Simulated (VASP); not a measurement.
# TiSb2 (I4/mcm) in VASP: a series of runs

TiSb2 is run at these levels: r2SCAN; tasks: single point.

Everything below comes from runs of VASP 6.6.1. Logs are shortened: lines on timing, memory, paths and dates and some standing lists are left out, and cuts for length are marked.

### Step 1. The cell of the first run

It takes space group I4/mcm (No. 140, tetragonal). Conventional cell: a = 6.452 Å, b = 6.452 Å, c = 5.500 Å, α = 90.00°, β = 90.00°, γ = 90.00°. Within 3.6 Å of Ti (site symmetry 422) lie 2 Ti at 2.75 Å and 8 Sb at 2.81 Å. Sb (site symmetry m2m) has 11 Sb at 2.79 to 3.46 Å and 4 Ti at 2.81 Å within 3.7 Å.

### Step 2. Single point, r2SCAN (19.08 Å³/atom)

POSCAR

```
TiSb2
1.0
   -3.2259374997      3.2259374997      2.7499225722
    3.2259374997     -3.2259374997      2.7499225722
    3.2259374997      3.2259374997     -2.7499225722
Ti Sb
2 4
Direct
    0.2500000000      0.2500000000      0.0000000000
    0.7500000000      0.7500000000      0.0000000000
    0.6526341078      0.1526341078      0.8052682156
    0.1526341078      0.3473658922      0.5000000000
    0.3473658922      0.8473658922      0.1947317844
    0.8473658922      0.6526341078      0.5000000000
```

INCAR.step1

```
PREC = Accurate
ENCUT = 520
ISMEAR = 0
SIGMA = 0.1
LREAL = F
LASPH = T
NELM = 80
NBANDS = 31
GGA = PE
ALGO = Normal
EDIFF = 1E-4
LWAVE = T
LCHARG = F
```

INCAR.step2

```
PREC = Accurate
ENCUT = 520
EDIFF = 1E-6
ISMEAR = 0
SIGMA = 0.1
LREAL = F
LASPH = T
NELM = 80
ALGO = Normal
ISIF = 2
LWAVE = F
LCHARG = F
METAGGA = R2SCAN
LMIXTAU = T
NBANDS = 31
ISTART = 1
```

KPOINTS

```
regular mesh
0
Gamma
  8 8 8
```

Potentials or basis: VASP PAW PBE potentials, release 64 (Ti_sv, Sb).

The run is started by

```
> cat potpaw_PBE.64/Ti_sv/POTCAR potpaw_PBE.64/Sb/POTCAR > POTCAR
> cp INCAR.step1 INCAR
> mpirun -np 1 vasp_std > vasp.out
> cp INCAR.step2 INCAR
> mpirun -np 1 vasp_std > vasp.out
```

OUTCAR:

```text
PREC = Accurate
   ENCUT = 520
   EDIFF = 1E-6
   ISMEAR = 0
   LREAL = F
   LASPH = T
   NELM = 80
   ISIF = 2
   METAGGA = R2SCAN
   ISTART = 1

 ion  position               nearest neighbor table
   1  0.250  0.250  0.000-   2 2.75   2 2.75   5 2.81   3 2.81   3 2.81   5 2.81   6 2.81   6 2.81
                             4 2.81   4 2.81
   2  0.750  0.750  0.000-   1 2.75   1 2.75   5 2.81   3 2.81   3 2.81   5 2.81   4 2.81   4 2.81
                             6 2.81   6 2.81
   3  0.653  0.153  0.805-   5 2.79   2 2.81   1 2.81   2 2.81   1 2.81   5 3.27   5 3.27   4 3.38
                             6 3.38   6 3.38   4 3.38   4 3.46   6 3.46   6 3.46   4 3.46
   4  0.153  0.347  0.500-   6 2.79   2 2.81   2 2.81   1 2.81   1 2.81   6 3.27   6 3.27   3 3.38
                             5 3.38   3 3.38   5 3.38   3 3.46   5 3.46   5 3.46   3 3.46
   5  0.347  0.847  0.195-   3 2.79   1 2.81   2 2.81   1 2.81   2 2.81   3 3.27   3 3.27   6 3.38
                             4 3.38   6 3.38   4 3.38   6 3.46   4 3.46   6 3.46   4 3.46
   6  0.847  0.653  0.500-   4 2.79   1 2.81   1 2.81   2 2.81   2 2.81   4 3.27   4 3.27   3 3.38
                             5 3.38   3 3.38   5 3.38   3 3.46   5 3.46   3 3.46   5 3.46

  LATTYP: Found a body centered tetragonal cell.
 ALAT       =     6.4518749994
 C/A-ratio  =     0.8524413670

  Lattice vectors:

 A1 = (  -3.2259374997,   3.2259374997,   2.7499225722)
 A2 = (   3.2259374997,  -3.2259374997,   2.7499225722)
 A3 = (   3.2259374997,   3.2259374997,  -2.7499225722)

Analysis of symmetry for initial positions (statically):
=====================================================================
 Subroutine PRICEL returns:
 Original cell was already a primitive cell.

 Routine SETGRP: Setting up the symmetry group for a
 body centered tetragonal supercell.

 Subroutine GETGRP returns: Found 16 space group operations
 (whereof  8 operations were pure point group operations)
 out of a pool of 16 trial point group operations.

The static configuration has the point symmetry C_4h.
 The point group associated with its full space group is D_4h.

Analysis of symmetry for dynamics (positions and initial velocities):
=====================================================================
 Subroutine PRICEL returns:
 Original cell was already a primitive cell.

 Routine SETGRP: Setting up the symmetry group for a
 body centered tetragonal supercell.

 Subroutine GETGRP returns: Found 16 space group operations
 (whereof  8 operations were pure point group operations)
 out of a pool of 16 trial point group operations.

The dynamic configuration has the point symmetry C_4h.
 The point group associated with its full space group is D_4h.

 Subroutine INISYM returns: Found 16 space group operations
 (whereof  8 operations are pure point group operations),
 and found     1 'primitive' translations

----------------------------------------------------------------------------------------

                                     Primitive cell

  volume of cell :     114.4702

  direct lattice vectors                    reciprocal lattice vectors
    -3.225937500  3.225937500  2.749922572     0.000000000  0.154993703  0.181823301
     3.225937500 -3.225937500  2.749922572     0.154993703  0.000000000  0.181823301
     3.225937500  3.225937500 -2.749922572     0.154993703  0.154993703  0.000000000

  length of vectors
     5.326858329  5.326858329  5.326858329     0.238919989  0.238919989  0.219194197

  position of ions in fractional coordinates (direct lattice)
     0.250000000  0.250000000  0.000000000
     0.750000000  0.750000000  0.000000000
     0.652634108  0.152634108  0.805268216
     0.152634108  0.347365892  0.500000000
     0.347365892  0.847365892  0.194731784
     0.847365892  0.652634108  0.500000000

  ion indices of the primitive-cell ions
   primitive index   ion index
                 1           1
                 2           2
                 3           3
                 4           4
                 5           5
                 6           6

----------------------------------------------------------------------------------------

 KPOINTS: regular mesh

Automatic generation of k-mesh.
 Grid dimensions read from file:
 generate k-points for:    8    8    8

 Generating k-lattice:

  Cartesian coordinates                     Fractional coordinates (reciprocal lattice)
     0.000000000  0.019374213  0.022727913     0.125000000  0.000000000 -0.000000000
     0.019374213  0.000000000  0.022727913     0.000000000  0.125000000 -0.000000000
     0.019374213  0.019374213  0.000000000     0.000000000  0.000000000  0.125000000

  Length of vectors
     0.029864999  0.029864999  0.027399275

  Shift w.r.t. Gamma in fractional coordinates (k-lattice)
     0.000000000  0.000000000  0.000000000

 Subroutine IBZKPT returns following result:
 ===========================================

 Found     59 irreducible k-points:

 Following reciprocal coordinates:
            Coordinates               Weight
  0.000000  0.000000  0.000000      1.000000
  0.125000  0.000000  0.000000      8.000000
  0.250000  0.000000  0.000000      8.000000
  0.375000  0.000000  0.000000      8.000000
  0.500000  0.000000  0.000000      4.000000
  0.125000  0.125000  0.000000      8.000000
[... 16 lines left out ...]
  0.250000  0.125000  0.125000     16.000000
  0.375000  0.125000  0.125000      8.000000
 [... further k-points ...]
   k-points           NKPTS =     59   k-points in BZ     NKDIM =     59   number of bands    NBANDS=     31
   number of dos      NEDOS =    301   number of ions     NIONS =      6
   total plane-waves  NPLWV =  64000
   dimension x,y,z NGX =    40 NGY =   40 NGZ =   40
   dimension x,y,z NGXF=    80 NGYF=   80 NGZF=   80
   ions per type =               2   4
   NGX,Y,Z   is equivalent  to a cutoff of  12.48, 12.48, 12.48 a.u.
   NGXF,Y,Z  is equivalent  to a cutoff of  24.97, 24.97, 24.97 a.u.
 SYSTEM =  unknown system
   PREC   = accura    normal or accurate (medium, high low for compatibility)
   ISTART =      1    job   : 0-new  1-cont  2-samecut
   ICHARG =      0    charge: 1-file 2-atom 10-const
   ISPIN  =      1    spin polarized calculation?
   LNONCOLLINEAR =      F non collinear calculations
   LSORBIT =      F    spin-orbit coupling
   LASPH  =      T    aspherical Exc in radial PAW
   ENCUT  =  520.0 eV  38.22 Ry    6.18 a.u.   9.90  9.90  9.90*2*pi/ulx,y,z
   NELM   =     80;   NELMIN=  2; NELMDL=  0     # of ELM steps
   EDIFF  = 0.1E-05   stopping-criterion for ELM
   LREAL  =      F    real-space projection
   EDIFFG = 0.1E-04   stopping-criterion for IOM
   NSW    =      0    number of steps for IOM
   IBRION =     -1    ionic relax: 0-MD 1-quasi-New 2-CG
   NFREE  =      0    steps in history (QN), initial steepest desc. (CG)
   ISIF   =      2    stress and relaxation
   ISYM   =      2    0-nonsym 1-usesym 2-fastsym
   POTIM  = 0.5000    time-step for ionic-motion
   TEBEG  =    0.0;   TEEND  =   0.0 temperature during run
   PSTRESS=    0.0 pullay stress
   NELECT =      44.0000    total number of electrons
   NUPDOWN=      -1.0000    fix difference up-down
   EMIN   =  10.00;   EMAX   =-10.00  energy-range for DOS
   EFERMI =   0.00;   METHOD = LEGACY
   ISMEAR =     0;   SIGMA  =   0.10  broadening in eV -4-tet -1-fermi 0-gaus
   EFERMI_NEDOS =   21; number of points for ismear=-14 and -15
   IALGO  =     38    algorithm
   IMIX   =      4    mixing-type and parameters
     AMIX     =   0.40;   BMIX     =  1.00
     AMIX_MAG =   1.60;   BMIX_MAG =  1.00
  volume/ion in A,a.u.               =      19.08       128.75
  Fermi-wavevector in a.u.,A,eV,Ry     =   1.190314  2.249368 19.277385  1.416848
  Thomas-Fermi vector in A             =   2.326402
   LORBIT       =      0    0 simple, 1 ext, 2 COOP (PROOUT), +10 PAW based schemes
   METAGGA = R2SCAN    functional components
   LHFCALC =     F    Hartree Fock is set to
   AEXX    =    0.0000 exact exchange contribution
   IVDW    =     0    specifies the selected vdW correction
   LEPSILON=     F    determine dielectric tensor
   LRPA    =     F    only Hartree local field effects (RPA)
 non-spin polarized calculation
 Gauss-broadening in eV      SIGMA  =   0.10
  energy-cutoff  :      520.00
  volume of cell :      114.47
 maximum number of plane-waves:      3108
   NGX = 19   NGY = 19   NGZ = 19

 number of electron      43.9999999 magnetization

 Free energy of the ion-electron system (eV)
  ---------------------------------------------------
  ext. energy  EPLUGINS =         0.00000000
  ---------------------------------------------------
  free energy    TOTEN  =      -130.50955761 eV

  energy without entropy =     -130.50262741  energy(sigma->0) =     -130.50609251

 E-fermi :  11.4611     XC(G=0): -12.2396

 val. band max:       11.4598343033   @ k =  -0.2500  -0.3750   0.2500
 cond. band min:      11.4803937990   @ k =   0.5000   0.5000   0.3750
 fundamental gap:      0.0205594957
 Fermi energy:        11.4610613012

 k-point     1 :       0.0000    0.0000    0.0000
  band No.  band energies     occupation
      1     -47.6873      2.00000
      2     -47.6017      2.00000
      3     -23.1966      2.00000
      4     -23.0224      2.00000
      5     -23.0224      2.00000
      6     -22.9430      2.00000
[... 23 lines left out ...]
     30      14.5350      0.00000
     31      15.5473      0.00000

 k-point     2 :       0.1250    0.0000    0.0000
  band No.  band energies     occupation
      1     -47.6841      2.00000
      2     -47.6050      2.00000
      3     -23.1729      2.00000
      4     -23.0196      2.00000
      5     -23.0195      2.00000
      6     -22.9461      2.00000
[... 23 lines left out ...]
     30      14.4839      0.00000
     31      15.3606      0.00000

 k-point     3 :       0.2500    0.0000    0.0000
  band No.  band energies     occupation
      1     -47.6749      2.00000
      2     -47.6144      2.00000
      3     -23.1051      2.00000
      4     -23.0113      2.00000
      5     -23.0112      2.00000
      6     -22.9551      2.00000
[... 703 lines left out ...]
     30      14.5230      0.00000
     31      14.7324      0.00000

 k-point    24 :       0.3750    0.1250    0.1250
  band No.  band energies     occupation
      1     -47.6448      2.00000
      2     -47.6448      2.00000
      3     -22.9868      2.00000
      4     -22.9868      2.00000
      5     -22.9806      2.00000
      6     -22.9805      2.00000
[... 23 lines left out ...]
     30      14.3348      0.00000
     31      14.9003      0.00000

 [... further k-points ...]

------------------------ aborting loop because EDIFF is reached ----------------------------------------

  FORCE on cell =-STRESS in cart. coord.  units (eV):
  Direction    XX          YY          ZZ          XY          YZ          ZX
  --------------------------------------------------------------------------------------
  -------------------------------------------------------------------------------------
  Total       11.6338421     11.6338421     11.4562664      0.0000000      0.0000000     -0.0000000
  in kB      162.8326136    162.8326136    160.3471819      0.0000000      0.0000000     -0.0000000
  external PRESSURE =     162.0041364 kB  Pullay stress =       0.0000000 kB

 VOLUME and BASIS-vectors are now :
 -----------------------------------------------------------------------------
  energy-cutoff  :      520.00
  volume of cell :      114.47
      direct lattice vectors                 reciprocal lattice vectors
    -3.225937500  3.225937500  2.749922572     0.000000000  0.154993703  0.181823301
     3.225937500 -3.225937500  2.749922572     0.154993703  0.000000000  0.181823301
     3.225937500  3.225937500 -2.749922572     0.154993703  0.154993703  0.000000000

 POSITION                                       TOTAL-FORCE (eV/Angst)
 -----------------------------------------------------------------------------------
      0.00000      0.00000      1.37496        -0.000000     -0.000000      0.000000
      0.00000      0.00000      4.12488        -0.000000     -0.000000      0.000000
      0.98478      4.21071     -0.00000         0.023070      0.023070     -0.000000
      2.24116      0.98478      0.00000        -0.023070      0.023070      0.000000
      2.24116     -0.98478      2.74992        -0.023070     -0.023070      0.000000
      0.98478      2.24116      2.74992         0.023070     -0.023070      0.000000
 -----------------------------------------------------------------------------------
    total drift:                               -0.000000     -0.000000      0.000000

  FREE ENERGIE OF THE ION-ELECTRON SYSTEM (eV)
  ---------------------------------------------------
  free  energy   TOTEN  =      -130.5095576127 eV

  energy  without entropy=     -130.5026274051  energy(sigma->0) =     -130.50609251
```

It took 7.8 min on 1 thread of Intel Xeon Platinum 8488C (Sapphire Rapids), shared host; peak memory 0.37 GiB.

What came out:

| Property | Result |
| --- | --- |
| Free energy | -130.5096 eV |
| Pressure | 16.2 GPa |
| Largest force | 0.033 eV/Å |
| Band gap on the k mesh | zero (bands 22 and 23 overlap by 0.64 eV) |

Forces on the atoms (eV/Å):
```
Ti   0.000  0.000  0.000
Ti   0.000  0.000  0.000
Sb   0.023  0.023  0.000
Sb  -0.023  0.023  0.000
Sb  -0.023 -0.023  0.000
Sb   0.023 -0.023  0.000
```

Stress tensor (GPa, compression positive):
```
16.28  0.00  0.00
 0.00 16.28  0.00
 0.00  0.00 16.03
```

Caveat: the cell stands under pressure; the PAW data sets were made with another functional, which shifts forces and pressure a little; spin-orbit coupling is left out, which moves the levels of the heavy elements.

### Step 3. Single point, r2SCAN (19.73 Å³/atom)

This run uses another cell than the first one, of 19.73 Å³/atom.

POSCAR

```
TiSb2
1.0
   -3.2571604562      3.2571604562      2.7894127192
    3.2571604562     -3.2571604562      2.7894127192
    3.2571604562      3.2571604562     -2.7894127192
Ti Sb
2 4
Direct
    0.2500000000      0.2500000000      0.0000000000
    0.7500000000      0.7500000000      0.0000000000
    0.6524194312      0.1524194312      0.8048388625
    0.1524194312      0.3475805688      0.5000000000
    0.3475805688      0.8475805688      0.1951611375
    0.8475805688      0.6524194312      0.5000000000
```

INCAR.step1

```
SYSTEM = TiSb2
PREC = Accurate
ENCUT = 520
ISMEAR = 0
SIGMA = 0.1
LREAL = .FALSE.
LASPH = .TRUE.
NELM = 80
NBANDS = 31
GGA = PE
ALGO = Normal
EDIFF = 1E-4
LWAVE = .TRUE.
LCHARG = .FALSE.
```

INCAR.step2

```
SYSTEM = TiSb2
PREC = Accurate
ENCUT = 520
EDIFF = 1E-7
ISMEAR = 0
SIGMA = 0.1
LREAL = .FALSE.
LASPH = .TRUE.
NELM = 80
ALGO = Normal
ISIF = 2
LWAVE = .FALSE.
LCHARG = .FALSE.
METAGGA = R2SCAN
LMIXTAU = .TRUE.
NBANDS = 31
ISTART = 1
```

KPOINTS

```
regular mesh
0
G
  8 8 8
  0 0 0
```

Potentials or basis: VASP PAW PBE potentials, release 64 (Ti_sv, Sb).

The run is started by

```
> cat potpaw_PBE.64/Ti_sv/POTCAR potpaw_PBE.64/Sb/POTCAR > POTCAR
> cp INCAR.step1 INCAR
> mpirun -np 1 vasp_std > vasp.out
> cp INCAR.step2 INCAR
> mpirun -np 1 vasp_std > vasp.out
```

It took 9.2 min on 1 thread of Intel Xeon Platinum 8488C (Sapphire Rapids), shared host; peak memory 0.37 GiB.

Results (log left out):

```
Free energy            : -130.8410 eV
Pressure               : 11.2 GPa
Largest force          : 0.026 eV/Å
Band gap on the k mesh : zero (bands 22 and 23 overlap by 0.60 eV)
```

Forces on the atoms (eV/Å):
```
Ti   0.000  0.000  0.000
Ti   0.000  0.000  0.000
Sb   0.019  0.019  0.000
Sb  -0.019  0.019  0.000
Sb  -0.019 -0.019  0.000
Sb   0.019 -0.019  0.000
```

Stress tensor (GPa, compression positive):
```
11.25  0.00  0.00
 0.00 11.25  0.00
 0.00  0.00 10.99
```

Levels at points of the mesh, in eV from the Fermi level:
| k point | band 18 | band 19 | band 20 | band 21 | band 22 | band 23 | band 24 | band 25 | band 26 | band 27 |
| --- | --- | --- | --- | --- | --- | --- | --- | --- | --- | --- |
| (0.00, 0.00, 0.00) | -3.57 | -3.57 | -2.77 | -2.03 | -1.18 | 0.47 | 0.98 | 1.87 | 1.87 | 2.16 |
| (0.50, 0.00, 0.00) | -2.20 | -1.43 | -1.43 | -0.72 | -0.72 | 0.63 | 0.63 | 1.06 | 1.06 | 2.28 |
| (0.50, 0.50, 0.00) | -3.05 | -2.86 | -2.15 | -0.97 | -0.82 | 0.59 | 0.84 | 1.33 | 2.29 | 2.38 |
| (0.50, 0.50, 0.50) | -2.38 | -0.82 | -0.79 | -0.56 | 0.61 | 0.61 | 0.72 | 0.88 | 2.34 | 2.34 |

Caveat: the cell stands under pressure; the PAW data sets were made with another functional, which shifts forces and pressure a little; spin-orbit coupling is left out, which moves the levels of the heavy elements.

[end of part 1 of 2]

The gap in the log of VASP goes by the Fermi energy; the results here count the filled bands.